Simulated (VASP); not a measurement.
A run of VASP 6.6.1 is set up as follows.

INCAR

```
PREC = Accurate ; ENCUT = 520
EDIFF = 1E-7 ; ISMEAR = -1
SIGMA = 0.05 ; LREAL = F
LASPH = T ; NELM = 60
ALGO = Normal ; ISIF = 2
LWAVE = F ; LCHARG = F
GGA = PS ; NBANDS = 34
```

KPOINTS

```
Automatic mesh
0
Gamma
  7 7 7
```

POSCAR

```
Ge3Pd
1.0
    4.1420230000      0.0000000000      0.0000000000
    0.0000000000      4.1420230000      0.0000000000
    0.0000000000      0.0000000000      4.1420230000
Pd Ge
1 3
Direct
    0.0062200000     -0.0041410000     -0.0168690000
    0.5003990000      0.4962790000      0.0000570000
    0.4994620000      0.0056850000      0.4990230000
    0.0096160000      0.4934890000      0.5061080000
```

Potentials or basis: VASP PAW PBE potentials, release 64 (Pd, Ge_d).

Command:

```sh
$ cat potpaw_PBE.64/Pd/POTCAR potpaw_PBE.64/Ge_d/POTCAR > POTCAR
$ mpirun -np 1 vasp_std > vasp.out
```

Estimate the largest force.

0.133 eV/Å.

What does it give for the band gap on the k mesh?

None (metal or under the smearing width).

Forces on the atoms (eV/Å):
```
Pd  -0.023 -0.043 -0.045
Ge   0.062  0.064  0.100
Ge   0.066 -0.092 -0.021
Ge  -0.105  0.071 -0.034
```

Caveat: the PAW data sets were made with another functional, which shifts forces and pressure a little.

Timing: the PBEsol single point behind this (4 atoms in its input) needed 2.1 min of wall time on one MPI rank of Intel Xeon 6975P-C (Granite Rapids). The host was shared, so the time is rough.
